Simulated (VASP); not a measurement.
# MnRh (Pm-3m) in VASP: a series of runs, part 2 of 2

VASP 6.6.1.

## Step 4: Single point, PBEsol, collinear spin, ferromagnetic start (11.66 Å³/atom)

File INCAR:

```
SYSTEM = MnRh
  ALGO = Fast
  EDIFF = 1E-6
  ENCUT = 520
  GGA = PS
  ISIF = 2
  ISMEAR = 0
  ISPIN = 2
  LASPH = .True.
  LCHARG = .False.
  LMAXMIX = 4
  LORBIT = 11
  LREAL = .False.
  LWAVE = .False.
  MAGMOM = 1.05 0.3
  NBANDS = 25
  NELM = 150
  NUPDOWN = 1.35
  PREC = Accurate
  SIGMA = 0.15
```

File KPOINTS:

```
k-points
0
Gamma
  16 16 16
  0 0 0
```

File POSCAR:

```
MnRh
1.0
    2.8574035476      0.0000000000      0.0000000000
    0.0000000000      2.8574035476      0.0000000000
    0.0000000000      0.0000000000      2.8574035476
Mn Rh
1 1
Direct
    0.0000000000      0.0000000000      0.0000000000
    0.5000000000      0.5000000000      0.5000000000
```

Potentials or basis: VASP PAW PBE potentials, release 64 (Mn_pv, Rh_pv).

On the command line:

```
$ cat potpaw_PBE.64/Mn_pv/POTCAR potpaw_PBE.64/Rh_pv/POTCAR > POTCAR
$ mpirun -np 1 vasp_std > vasp.out
```

OUTCAR:

```text
SYSTEM = MnRh
   EDIFF = 1E-6
   ENCUT = 520
   GGA = PS
   ISIF = 2
   ISMEAR = 0
   ISPIN = 2
   LASPH = .True.
   LORBIT = 11
   LREAL = .False.
   NELM = 150
   NUPDOWN = 1.35
   PREC = Accurate

 ion  position               nearest neighbor table
   1  0.000  0.000  0.000-   2 2.47   2 2.47   2 2.47   2 2.47   2 2.47   2 2.47   2 2.47   2 2.47

   2  0.500  0.500  0.500-   1 2.47   1 2.47   1 2.47   1 2.47   1 2.47   1 2.47   1 2.47   1 2.47

  LATTYP: Found a simple cubic cell.
 ALAT       =     2.8574035476

  Lattice vectors:

 A1 = (   2.8574035476,   0.0000000000,   0.0000000000)
 A2 = (   0.0000000000,   2.8574035476,   0.0000000000)
 A3 = (   0.0000000000,   0.0000000000,   2.8574035476)

Analysis of symmetry for initial positions (statically):
=====================================================================
 Subroutine PRICEL returns:
 Original cell was already a primitive cell.

 Routine SETGRP: Setting up the symmetry group for a
 simple cubic supercell.

 Subroutine GETGRP returns: Found 48 space group operations
 (whereof 48 operations were pure point group operations)
 out of a pool of 48 trial point group operations.

The static configuration has the point symmetry O_h .

Analysis of symmetry for dynamics (positions and initial velocities):
=====================================================================
 Subroutine PRICEL returns:
 Original cell was already a primitive cell.

 Routine SETGRP: Setting up the symmetry group for a
 simple cubic supercell.

 Subroutine GETGRP returns: Found 48 space group operations
 (whereof 48 operations were pure point group operations)
 out of a pool of 48 trial point group operations.

The dynamic configuration has the point symmetry O_h .

Analysis of structural, dynamic, and magnetic symmetry:
=====================================================================
 Subroutine PRICEL returns:
 Original cell was already a primitive cell.

 Routine SETGRP: Setting up the symmetry group for a
 simple cubic supercell.
[... 142 lines left out ...]
 NGX is ok and might be reduce to    24
   NGX = 11   NGY = 11   NGZ = 11

 number of electron      28.0000001 magnetization       1.3500002

 Free energy of the ion-electron system (eV)
  ---------------------------------------------------
  ext. energy  EPLUGINS =         0.00000000
  ---------------------------------------------------
  free energy    TOTEN  =       -17.14051874 eV

  energy without entropy =      -17.07700103  energy(sigma->0) =      -17.10875988

 E-fermi :  12.4558     XC(G=0): -14.4955

 val. band max:       12.4499347259   @ k =   0.3125   0.2500   0.0000
 cond. band min:      12.1415510522   @ k =   0.2500   0.2500   0.1875
 fundamental gap:     -0.3083836737
 Fermi energy:        12.1397559105

 spin component 1

 k-point     1 :       0.0000    0.0000    0.0000
  band No.  band energies     occupation
      1     -36.2712      1.00000
      2     -36.2712      1.00000
      3     -36.2712      1.00000
      4     -34.5742      1.00000
      5     -34.5742      1.00000
      6     -34.5742      1.00000
[... 661 lines left out ...]
     24      32.3998      0.00000
     25      33.7906      0.00000

 [... further k-points ...]

 spin component 2

 k-point     1 :       0.0000    0.0000    0.0000
  band No.  band energies     occupation
      1     -35.0788      1.00000
      2     -35.0788      1.00000
      3     -35.0788      1.00000
      4     -34.3418      1.00000
      5     -34.3418      1.00000
      6     -34.3418      1.00000
[... 661 lines left out ...]
     24      32.5406      0.00000
     25      34.0403      0.00000

 [... further k-points ...]
[... 5 lines left out ...]
  --------------------------------------------------------------------------------------
  -------------------------------------------------------------------------------------
  Total        2.9109848      2.9109848      2.9109848     -0.0000000     -0.0000000      0.0000000
  in kB      199.9105785    199.9105785    199.9105785     -0.0000000     -0.0000000      0.0000000
  external PRESSURE =     199.9105785 kB  Pullay stress =       0.0000000 kB

 VOLUME and BASIS-vectors are now :
 -----------------------------------------------------------------------------
  energy-cutoff  :      520.00
  volume of cell :       23.33
      direct lattice vectors                 reciprocal lattice vectors
     2.857403548  0.000000000  0.000000000     0.349968068  0.000000000  0.000000000
     0.000000000  2.857403548  0.000000000     0.000000000  0.349968068  0.000000000
     0.000000000  0.000000000  2.857403548     0.000000000  0.000000000  0.349968068

 POSITION                                       TOTAL-FORCE (eV/Angst)
 -----------------------------------------------------------------------------------
      0.00000      0.00000      0.00000         0.000000      0.000000      0.000000
      1.42870      1.42870      1.42870         0.000000      0.000000      0.000000
 -----------------------------------------------------------------------------------
    total drift:                                0.000000      0.000000     -0.000000

  FREE ENERGIE OF THE ION-ELECTRON SYSTEM (eV)
  ---------------------------------------------------
  free  energy   TOTEN  =       -17.1405187379 eV

  energy  without entropy=      -17.0770010273  energy(sigma->0) =      -17.10875988

 total charge

# of ion       s       p       d       tot
------------------------------------------
    1        0.399   6.373   5.167  11.938
    2        0.466   6.385   7.180  14.032
--------------------------------------------------
tot          0.865  12.758  12.347  25.970

 magnetization (x)

# of ion       s       p       d       tot
------------------------------------------
    1       -0.001   0.001   1.222   1.223
    2       -0.010  -0.016   0.135   0.109
--------------------------------------------------
tot         -0.011  -0.015   1.357   1.331
```

stdout:

```text
POSCAR found type information on POSCAR MnRh
 POSCAR found :  2 types and       2 ions
 scaLAPACK will be used
 -----------------------------------------------------------------------------
|                                                                             |
|                                                                             |
|     You enforced a specific xc type in the INCAR file but a different       |
|     I HOPE YOU KNOW WHAT YOU ARE DOING!                                     |
|                                                                             |
 -----------------------------------------------------------------------------

 LDA part: xc-table for (Slater+PW92), standard interpolation
 POSCAR, INCAR and KPOINTS ok, starting setup
 FFT: planning ... GRIDC
 FFT: planning ... GRID_SOFT
 FFT: planning ... GRID
 WAVECAR not read
 entering main loop
```

Run time: 2 min. Hardware: 1 thread of AMD EPYC 9R45 (Zen 5), shared host; peak memory 0.23 GiB.

What came out:

```
Free energy                                           : -17.1405 eV
Pressure                                              : 20.0 GPa
Net moment                                            : 1.35 μB per cell
Site moments                                          : Mn +1.22; Rh +0.11 μB
Valence electrons inside the program's atomic spheres : Mn 11.94; Rh 14.03
```

Caveat: the cell stands under pressure; the PAW data sets were made with another functional, which shifts forces and pressure a little; the total moment is fixed, so each spin has its own Fermi level.

## Step 5: Single point, PBEsol, collinear spin, ferromagnetic start (10.83 Å³/atom)

This run uses another cell than the first one, of 10.83 Å³/atom.

File INCAR:

```
PREC     = Accurate       # precision mode
ENCUT    = 520            # plane-wave cutoff, eV
EDIFF    = 1E-6           # SCF threshold, eV
ISMEAR   = 0              # smearing method
SIGMA    = 0.15           # smearing width, eV
LREAL    = False          # projectors in reciprocal space
LASPH    = True           # aspherical terms in the spheres
NELM     = 150            # most SCF steps
ALGO     = Normal         # electronic algorithm
ISIF     = 2              # what is computed and relaxed
LWAVE    = False          # write WAVECAR
LCHARG   = False          # write CHGCAR
ISPIN    = 2              # spin polarisation
MAGMOM   = 2.1 0.6        # initial moments
LORBIT   = 11             # projections on sites
NUPDOWN  = 2.7            # fixed moment
LMAXMIX  = 4              # l up to which the mixer works
GGA      = PS             # functional
NBANDS   = 25             # bands
```

File KPOINTS:

```
Automatic mesh
0
Gamma
  16 16 16
```

File POSCAR:

```
MnRh
1.0
    2.7877011592      0.0000000000      0.0000000000
    0.0000000000      2.7877011592      0.0000000000
    0.0000000000      0.0000000000      2.7877011592
Mn Rh
1 1
Direct
    0.0000000000      0.0000000000      0.0000000000
    0.5000000000      0.5000000000      0.5000000000
```

On the command line:

```
$ cat potpaw_PBE.64/Mn_pv/POTCAR potpaw_PBE.64/Rh_pv/POTCAR > POTCAR
$ mpirun -np 1 vasp_std > vasp.out
```

Run time: 3.6 min. Hardware: 1 thread of Intel Xeon 8259CL, shared host; peak memory 0.26 GiB.

Results (log left out):

```
Free energy                                           : -16.9915 eV
Pressure                                              : 59.8 GPa
Net moment                                            : 2.70 μB per cell
Site moments                                          : Mn +2.24; Rh +0.41 μB
Valence electrons inside the program's atomic spheres : Mn 12.10; Rh 14.22
```

Caveat: the cell stands under pressure; the PAW data sets were made with another functional, which shifts forces and pressure a little; the total moment is fixed, so each spin has its own Fermi level.

## Step 6: Overview

```tsv
fixed moment (μB)	cell	pressure (GPa)	moment (μB)
2.7	a = 2.857 Å, 2 atoms	28.1	2.70
0.45	a = 2.857 Å, 2 atoms	16.8	0.45
1.35	a = 2.857 Å, 2 atoms	20.0	1.35
2.7	a = 2.788 Å, 2 atoms	59.8	2.70
```

Alike in all rows: task single point; level PBEsol; potentials or basis VASP PAW PBE potentials, release 64 (Mn_pv, Rh_pv); spin collinear, ferromagnetic start; k mesh 16 × 16 × 16; cutoff (eV) 520; smearing gaussian 0.15 eV.

Caveats: the cell stands under pressure; the PAW data sets were made with another functional, which shifts forces and pressure a little; the total moment is fixed, so each spin has its own Fermi level.

Total energies depend on the potentials used, so only differences within one code and one set of settings carry meaning.
